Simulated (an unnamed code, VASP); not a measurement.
# AlCo in two plane-wave programs

Wanted: the spread between two codes on one cell, functional and k mesh. The cell is taken from a series of runs on this material, whose earlier steps may have relaxed, scaled, displaced or heated it; both programs get it as it stands.

Program: the unnamed code. Level of theory: plane waves, with VASP 6.6.1 beside it; LDA. Results are calculated unless marked as measured.

## (1) The starting structure

It takes space group Cmmm (No. 65, orthorhombic). Conventional cell: a = 3.945 Å, b = 4.029 Å, c = 2.773 Å, α = 90.00°, β = 90.00°, γ = 90.00°. Al has 8 Co at 2.41 to 2.45 Å nearest. Co has 8 Al at 2.41 to 2.45 Å nearest. Farther neighbours are not listed.

## (2) VASP: zone-centre phonons, LDA

Second derivatives magnify differences that forces hide, and they need a tight electronic threshold.

Lines of VASP's logs that name or quote its potential files are left out.

Contents of INCAR:

```
SYSTEM = AlCo
PREC = Accurate
ENCUT = 600
EDIFF = 1E-08
NELM = 120
ISMEAR = 1
SIGMA = 0.2
LREAL = .FALSE.
ALGO = Normal
GGA = CA
NBANDS = 12
LASPH = .TRUE.
LORBIT = 11
LWAVE = .FALSE.
LCHARG = .FALSE.
ISIF = 2
IBRION = 8
GGA_COMPAT = .FALSE.
KPAR = 2
```

Contents of POSCAR:

```
AlCo
1.0
    2.8194745268      0.0297263688      0.0000000000
    0.0297263688      2.8194745268      0.0000000000
    0.0000000000      0.0000000000      2.7732736906
Al Co
1 1
Direct
    0.0000000000      0.0000000000      0.0000000000
    0.5000000000      0.5000000000      0.5000000000
```

Contents of KPOINTS:

```
Automatic mesh
0
Gamma
16 16 16
0 0 0
```

The projector-augmented-wave data sets are Al and Co (LDA family, release 64).

On the command line:

```bash
mpirun -np 2 vasp_std
```

Numbers of over 12 decimals in the logs are rounded to 6 here.

The log of the run:

```text
[banner, memory and clock lines left out]
running    2 mpi-ranks, on    1 nodes
 distrk:  each k-point on    1 cores,    2 groups
 distr:  one band on    1 cores,    1 groups

 POSCAR found type information on POSCAR AlCo
 POSCAR found :  2 types and       2 ions
 LDA part: xc-table for (Slater(with rela. corr.)+CA(PZ))
 , standard interpolation
 POSCAR, INCAR and KPOINTS ok, starting setup
 FFT: planning ... GRIDC
 FFT: planning ... GRID_SOFT
 FFT: planning ... GRID
 WAVECAR not read
 entering main loop
       N       E                     dE             d eps       ncg     rms          rms(c)
DAV:   1     0.395165941017E+02    0.39517E+02   -0.59100E+03 15948   0.121E+03
DAV:   2    -0.135769480629E+02   -0.53094E+02   -0.48967E+02 16212   0.194E+02
DAV:   3    -0.153314827814E+02   -0.17545E+01   -0.17381E+01 18928   0.418E+01
DAV:   4    -0.153567739085E+02   -0.25291E-01   -0.25282E-01 17700   0.447E+00
DAV:   5    -0.153575371120E+02   -0.76320E-03   -0.76318E-03 19276   0.863E-01    0.127E+01
DAV:   6    -0.176817891692E+02   -0.23243E+01   -0.56611E+01 17652   0.105E+02    0.166E+01
DAV:   7    -0.137553642939E+02    0.39264E+01   -0.26736E+01 17712   0.676E+01    0.199E+00
DAV:   8    -0.137147835471E+02    0.40581E-01   -0.19040E-01 17252   0.357E+00    0.113E+00
DAV:   9    -0.137005685739E+02    0.14215E-01   -0.20114E-02 21512   0.180E+00    0.303E-01
DAV:  10    -0.137000449859E+02    0.52359E-03   -0.42018E-04 18012   0.168E-01    0.136E-01
DAV:  11    -0.137000304767E+02    0.14509E-04   -0.13592E-05 19772   0.316E-02    0.872E-03
DAV:  12    -0.137000293509E+02    0.11258E-05   -0.10661E-06 19596   0.824E-03    0.631E-03
DAV:  13    -0.137000293025E+02    0.48378E-07   -0.14010E-07 18356   0.297E-03    0.144E-03
DAV:  14    -0.137000292997E+02    0.28278E-08   -0.63614E-09 10828   0.108E-03
   1 F= -.13700029E+02 E0= -.13700389E+02  d E =0.107820E-02
 Linear response reoptimize wavefunctions to high precision
DAV:   1    -0.137000292996E+02    0.13165E-09   -0.10889E-09 12312   0.281E-04
DAV:   2    -0.137000292996E+02   -0.14438E-10   -0.11516E-10  9020   0.129E-04
 Linear response DOF=           4
 Linear response progress:
  Degree of freedom:   1/  4
       N       E                     dE             d eps       ncg     rms          rms(c)
RMM:   1    -0.615642478330E-02   -0.61564E-02    0.16927E-03 62343   0.656E-01
RMM:   2    -0.582283352477E-02    0.33359E-03   -0.44692E-05 40917   0.237E-01    0.628E-02
RMM:   3    -0.580041245273E-02    0.22421E-04   -0.13025E-04 45497   0.897E-02    0.303E-02
RMM:   4    -0.587239512113E-02   -0.71983E-04   -0.49065E-05 45328   0.523E-02    0.597E-03
RMM:   5    -0.587739054063E-02   -0.49954E-05   -0.36316E-06 46908   0.130E-02    0.212E-03
RMM:   6    -0.587804963531E-02   -0.65909E-06   -0.15721E-07 47812   0.289E-03    0.720E-04
RMM:   7    -0.587810143015E-02   -0.51795E-07   -0.15679E-08 45284   0.121E-03    0.601E-04
RMM:   8    -0.587820460965E-02   -0.10318E-06   -0.34806E-09 48433   0.464E-04    0.283E-04
RMM:   9    -0.587833621212E-02   -0.13160E-06   -0.26455E-10 50987   0.145E-04    0.225E-05
RMM:  10    -0.587832478893E-02    0.11423E-07   -0.16004E-10 50269   0.432E-05    0.254E-05
RMM:  11    -0.587833338634E-02   -0.85974E-08   -0.43849E-11 50827   0.170E-05    0.170E-06
 first order change of Fermi-energy   0.55163E-04
 force on displaced ion       1 direction 1 :  -7.925   0.746   0.000
 Linear response progress:
  Degree of freedom:   2/  4
       N       E                     dE             d eps       ncg     rms          rms(c)
RMM:   1    -0.582730017154E-02   -0.58273E-02    0.71270E-04 34775   0.625E-01
RMM:   2    -0.552864667834E-02    0.29865E-03   -0.70832E-05 23195   0.220E-01    0.595E-02
RMM:   3    -0.551251373939E-02    0.16133E-04   -0.10711E-04 25468   0.816E-02    0.294E-02
RMM:   4    -0.558205814827E-02   -0.69544E-04   -0.44655E-05 25414   0.495E-02    0.568E-03
RMM:   5    -0.558631616367E-02   -0.42580E-05   -0.33404E-06 26247   0.123E-02    0.211E-03
RMM:   6    -0.558721539115E-02   -0.89923E-06   -0.19642E-07 25903   0.304E-03    0.837E-04
RMM:   7    -0.558727793608E-02   -0.62545E-07   -0.94486E-09 24326   0.152E-03    0.547E-04
RMM:   8    -0.558741230515E-02   -0.13437E-06   -0.20872E-09 28280   0.467E-04    0.266E-04
RMM:   9    -0.558756168932E-02   -0.14938E-06   -0.77992E-11 28063   0.139E-04    0.109E-05
RMM:  10    -0.558754445711E-02    0.17232E-07   -0.35365E-10 28379   0.438E-05    0.152E-05
RMM:  11    -0.558754886100E-02   -0.44039E-08   -0.69046E-11 28132   0.127E-05    0.559E-07
 first order change of Fermi-energy   0.10478E-03
 force on displaced ion       1 direction 3 :  -0.000   0.000  -7.908
 Linear response progress:
  Degree of freedom:   3/  4
       N       E                     dE             d eps       ncg     rms          rms(c)
RMM:   1    -0.169732130036E+00   -0.16973E+00   -0.10561E-01 41816   0.262E+00
RMM:   2    -0.169405251701E+00    0.32688E-03   -0.28344E-03 42182   0.561E-01    0.163E-01
RMM:   3    -0.169359367947E+00    0.45884E-04   -0.20361E-04 44442   0.117E-01    0.969E-02
RMM:   4    -0.169718137214E+00   -0.35877E-03   -0.18444E-04 47447   0.101E-01    0.710E-03
RMM:   5    -0.169694856763E+00    0.23280E-04   -0.54087E-06 48905   0.227E-02    0.448E-03
RMM:   6    -0.169682258780E+00    0.12598E-04   -0.34814E-07 44144   0.698E-03    0.320E-03
RMM:   7    -0.169667925073E+00    0.14334E-04   -0.10394E-07 42029   0.459E-03    0.344E-04
RMM:   8    -0.169664579789E+00    0.33453E-05   -0.22698E-08 51384   0.115E-03    0.104E-04
RMM:   9    -0.169664061104E+00    0.51869E-06   -0.21677E-09 50895   0.329E-04    0.301E-05
RMM:  10    -0.169664193781E+00   -0.13268E-06   -0.37852E-10 53545   0.913E-05    0.157E-05
RMM:  11    -0.169664180733E+00    0.13048E-07   -0.38777E-10 51755   0.410E-05    0.181E-06
RMM:  12    -0.169664181326E+00   -0.59306E-09   -0.36950E-10 53469   0.237E-05    0.995E-07
 first order change of Fermi-energy  -0.61827E-03
 force on displaced ion       2 direction 1 :  -7.924   0.751   0.000
 Linear response progress:
  Degree of freedom:   4/  4
       N       E                     dE             d eps       ncg     rms          rms(c)
RMM:   1    -0.169096227148E+00   -0.16910E+00   -0.10444E-01 23539   0.262E+00
RMM:   2    -0.168935270534E+00    0.16096E-03   -0.28495E-03 23622   0.555E-01    0.164E-01
RMM:   3    -0.168856979933E+00    0.78291E-04   -0.19552E-04 24912   0.117E-01    0.980E-02
RMM:   4    -0.169192963052E+00   -0.33598E-03   -0.20571E-04 26480   0.107E-01    0.738E-03
RMM:   5    -0.169171013648E+00    0.21949E-04   -0.58964E-06 27067   0.257E-02    0.617E-03
RMM:   6    -0.169161906185E+00    0.91075E-05   -0.54004E-07 23875   0.905E-03    0.401E-03
RMM:   7    -0.169134578114E+00    0.27328E-04   -0.10433E-07 26087   0.354E-03    0.142E-04
RMM:   8    -0.169133454516E+00    0.11236E-05   -0.91370E-09 28655   0.730E-04    0.904E-05
RMM:   9    -0.169134003893E+00   -0.54938E-06   -0.44870E-09 28675   0.245E-04    0.290E-05
RMM:  10    -0.169133825160E+00    0.17873E-06   -0.11669E-09 28935   0.908E-05    0.811E-06
RMM:  11    -0.169133811208E+00    0.13952E-07   -0.77769E-10 29663   0.389E-05    0.349E-06
RMM:  12    -0.169133797785E+00    0.13422E-07   -0.59464E-10 29192   0.224E-05    0.164E-06
RMM:  13    -0.169133807170E+00   -0.93843E-08   -0.60169E-10 27427   0.191E-05    0.358E-07
 first order change of Fermi-energy   0.25859E-02
 force on displaced ion       2 direction 3 :  -0.000   0.000  -7.917
 Linear response finished
```

Parts of OUTCAR (step 2):

```text
ion  position               nearest neighbor table
   1  0.000  0.000  0.000-   2 2.41   2 2.41   2 2.41   2 2.41   2 2.45   2 2.45   2 2.45   2 2.45

  LATTYP: Found a base centered orthorhombic cell.
 ALAT       =     3.9452996806
 B/A-ratio  =     1.0213111486
 C/A-ratio  =     0.7029310610

 Subroutine GETGRP returns: Found  8 space group operations
 (whereof  8 operations were pure point group operations)

The static configuration has the point symmetry D_2h.

 Found    657 irreducible k-points:

   k-points           NKPTS =    657   k-points in BZ     NKDIM =    657   number of bands    NBANDS=     12

   dimension x,y,z NGX =    24 NGY =   24 NGZ =   24
   dimension x,y,z NGXF=    48 NGYF=   48 NGZF=   48

   ENCUT  =  600.0 eV  44.10 Ry    6.64 a.u.   5.63  5.63  5.54*2*pi/ulx,y,z

   NELECT =      12.0000    total number of electrons

 k-points in reciprocal lattice and weights: Automatic mesh
   0.00000000  0.00000000  0.00000000       0.000
   0.06250000  0.00000000  0.00000000       0.001
   0.12500000  0.00000000  0.00000000       0.001
   0.18750000  0.00000000  0.00000000       0.001
   0.25000000  0.00000000  0.00000000       0.001
   0.31250000  0.00000000  0.00000000       0.001
   0.37500000  0.00000000  0.00000000       0.001
   0.43750000  0.00000000  0.00000000       0.001
   0.50000000  0.00000000  0.00000000       0.000
[...]
-0.43750000  0.43750000  0.50000000       0.000
   0.50000000  0.50000000  0.50000000       0.000

 average (electrostatic) potential at core
       1 -66.8051       2 -77.0994

  Total       -0.4014160     -0.4014160      0.0434625     -0.4462869      0.0000000      0.0000000
  in kB      -29.1759136    -29.1759136      3.1589650    -32.4372394      0.0000000      0.0000000
  external PRESSURE =     -18.3976207 kB  Pullay stress =       0.0000000 kB

  energy-cutoff  :      600.00
  volume of cell :       22.04
      direct lattice vectors                 reciprocal lattice vectors
     2.819474527  0.029726369  0.000000000     0.354715449 -0.003739847  0.000000000
     0.029726369  2.819474527  0.000000000    -0.003739847  0.354715449  0.000000000
     0.000000000  0.000000000  2.773273691     0.000000000  0.000000000  0.360584678

 POSITION                                       TOTAL-FORCE (eV/Angst)
 -----------------------------------------------------------------------------------
      0.00000      0.00000      0.00000         0.000000      0.000000      0.000000
      1.42460      1.42460      1.38664        -0.000000      0.000000      0.000000
 -----------------------------------------------------------------------------------
    total drift:                                0.000000     -0.000000     -0.000000

 Eigenvectors and eigenvalues of the dynamical matrix
 ----------------------------------------------------

   1 f  =   10.701352 THz    67.238577 2PiTHz  356.958677 cm-1    44.257215 meV
             X         Y         Z           dx          dy          dz
      0.000000  0.000000  0.000000     0.585604   -0.585604    0.000000
      1.424600  1.424600  1.386637    -0.396318    0.396318    0.000000

   2 f  =   10.220692 THz    64.218501 2PiTHz  340.925584 cm-1    42.269366 meV
             X         Y         Z           dx          dy          dz
      0.000000  0.000000  0.000000     0.000000    0.000000    0.828065
      1.424600  1.424600  1.386637     0.000000    0.000000   -0.560632

   3 f  =    9.735074 THz    61.167273 2PiTHz  324.727112 cm-1    40.261013 meV
             X         Y         Z           dx          dy          dz
      0.000000  0.000000  0.000000    -0.585719   -0.585719    0.000000
      1.424600  1.424600  1.386637     0.396149    0.396149    0.000000

   4 f/i=    0.001030 THz     0.006469 2PiTHz    0.034343 cm-1     0.004258 meV
             X         Y         Z           dx          dy          dz
      0.000000  0.000000  0.000000     0.396318   -0.396318    0.000000
      1.424600  1.424600  1.386637     0.585604   -0.585604    0.000000

   5 f/i=    0.001880 THz     0.011814 2PiTHz    0.062720 cm-1     0.007776 meV
             X         Y         Z           dx          dy          dz
      0.000000  0.000000  0.000000     0.396149    0.396149    0.000000
      1.424600  1.424600  1.386637     0.585719    0.585719    0.000000

   6 f/i=    0.002883 THz     0.018116 2PiTHz    0.096177 cm-1     0.011924 meV
             X         Y         Z           dx          dy          dz
      0.000000  0.000000  0.000000     0.000000    0.000000   -0.560632
      1.424600  1.424600  1.386637     0.000000    0.000000   -0.828065

 ELASTIC MODULI CONTR FROM IONIC RELAXATION (kBar)
 Direction    XX          YY          ZZ          XY          YZ          ZX
 --------------------------------------------------------------------------------
 XX           0.0000      0.0000      0.0000      0.0000      0.0000      0.0000
 YY           0.0000      0.0000      0.0000      0.0000      0.0000      0.0000
 ZZ           0.0000      0.0000      0.0000      0.0000      0.0000      0.0000
 XY           0.0000      0.0000      0.0000      0.0000      0.0000      0.0000
 YZ           0.0000      0.0000      0.0000      0.0000      0.0000      0.0000
 ZX           0.0000      0.0000      0.0000      0.0000      0.0000      0.0000
 --------------------------------------------------------------------------------
```

[end of part 1 of 2]

[Lines on the potential files, build, host, timing and source positions are cut from VASP's logs without a mark.]

[Logs are printed without paths, hosts, clocks, repeated set-up lines and the standing remarks that a program may print on its own settings, such as how far it seeks lower states.]

[Hosts, paths, dates, database ids (printed as entryN), source tags and the programs' standing remarks are cut or masked in the printed files.]

[VASP runs that did not converge can be left out without a line of their own.]
